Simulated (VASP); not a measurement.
Rb8Tl4Ir4F23 (a cell with a defect): single point with PBE

The system is Rb8Tl4Ir4F23 (a cell with a defect).

```xyz
39
Lattice="9.2540 0.0000 0.0000 0.0000 9.2540 0.0000 0.0000 0.0000 9.2540" Properties=species:S:1:pos:R:3 pbc="T T T"
Rb    6.7857    7.0602    6.8687
Rb    2.2359    2.0961    2.3207
Rb    2.2545    2.1288    6.9801
Rb    7.0143    6.9850    2.1287
Rb    2.4117    6.9638    2.1394
Rb    6.8644    2.3746    6.6830
Rb    6.8817    2.4924    2.1583
Rb    2.4329    6.9659    6.9949
Tl    4.7851    4.5117    4.7604
Tl    0.0192    0.0526    4.7102
Tl    0.0274    4.6907    0.0158
Tl    4.5897    0.0136   -0.0254
Ir   -0.0456   -0.0851    0.1613
Ir    4.5977    4.4544    0.0707
Ir    4.5426    0.0392    4.6311
Ir    0.0525    4.7204    4.5837
F     2.0167    4.3756    5.0427
F     4.1506    4.8029    2.7528
F     7.2310    4.6591    4.4022
F     4.4609    2.1113    4.7117
F     4.5387    7.1661    4.4059
F     6.5096    0.0263    4.5839
F    -0.0161   -0.0753    2.2646
F     2.5822   -0.2419    4.7664
F     0.2177    6.7174    4.5321
F    -0.1444    2.7269    4.5406
F    -0.3996    0.2431    7.2742
F     6.5662    4.2568    0.1237
F    -0.0735    4.5633    6.6163
F     2.5749    4.4663   -0.0761
F     0.1908    1.9065    0.3033
F    -0.1969    7.1873   -0.0073
F     0.3655    4.6857    2.5994
F     1.9680   -0.0707    0.0288
F     4.5074    0.1506    6.6534
F     7.1585   -0.1534    0.3047
F     4.7338    6.5440   -0.0805
F     4.4047    2.5746   -0.1949
F     4.4660    0.0485    2.5555
```

| Property | Result |
| --- | --- |
| Program | VASP 6.6.1 |
| Task | single point |
| Functional | PBE |
| Potentials or basis | VASP PAW PBE potentials, release 64 (Rb_sv, Tl_d, Ir, F) |
| Cutoff | 520 eV |
| k mesh | 1 × 1 × 1 |
| Occupations | fermi-dirac, width 0.05 eV |
| Spin | no spin polarisation |
| Dipole correction | no |
| Further INCAR settings | LREAL = Auto; ALGO = Fast; EDIFF = 1e-07; NBANDS = 186 |

```
Pressure               : 0.7 GPa
Largest force          : 2.497 eV/Å
Band gap on the k mesh : none (metal or under the smearing width)
```

Forces in eV/Å, atoms in the order of the input:
```
Rb   0.107  0.007 -0.046
Rb   0.077  0.369  0.118
Rb  -0.107  0.251 -0.030
Rb  -0.230 -0.100  0.338
Rb   0.120 -0.217  0.364
Rb   0.174 -0.040  0.076
Rb   0.117 -0.257  0.271
Rb  -0.062 -0.207 -0.237
Tl  -0.456  0.656  1.323
Tl  -0.270 -0.042  0.124
Tl  -0.007 -0.564 -0.126
Tl   0.108 -0.190  0.199
Ir  -1.141  1.375 -0.501
Ir  -0.638  2.172 -1.054
Ir  -0.691 -1.158 -1.035
Ir   0.256 -1.534  1.007
F    0.211  0.466 -0.283
F   -0.403  0.078 -1.224
F    0.428  0.452 -0.362
F    0.116 -0.771  0.034
F    0.282  0.983  0.601
F    1.665  0.315 -0.043
F    0.299 -0.313 -0.969
F   -1.314  0.370  0.011
F    0.018  0.869  0.183
F    0.014 -0.811  0.036
F    0.525 -0.528  1.061
F    1.022  0.189 -0.081
F   -0.443  0.284  0.337
F   -0.202  0.317  0.023
F   -0.238  0.703  0.008
F   -0.035 -0.905 -0.117
F   -0.208  0.182 -0.713
F    0.561 -0.136 -0.106
F    0.208 -0.266  0.429
F    0.006  0.258 -0.106
F    0.021 -0.114  0.310
F    0.020 -2.156  0.009
F    0.091  0.012  0.171
```

Stress tensor (GPa, compression positive):
```
 1.25  0.12 -0.26
 0.12  1.00  0.21
-0.26  0.21 -0.09
```

Levels at points of the mesh, in eV from the Fermi level:
```
           k point  band 159  band 160  band 161  band 162  band 163  band 164
(0.00, 0.00, 0.00)     -0.12     -0.10     -0.05      1.35      1.85      2.23
```

Wall time 4 min on 1 thread of AMD EPYC 9R45 96-Core Processor (Zen 5) (shared host), peak memory 0.76 GiB.

Caveat: an odd number of electrons without spin polarisation forces a metal; a magnetic or distorted state may lie lower. The run has no spin-orbit coupling, so splittings on Ir, Tl are missing.
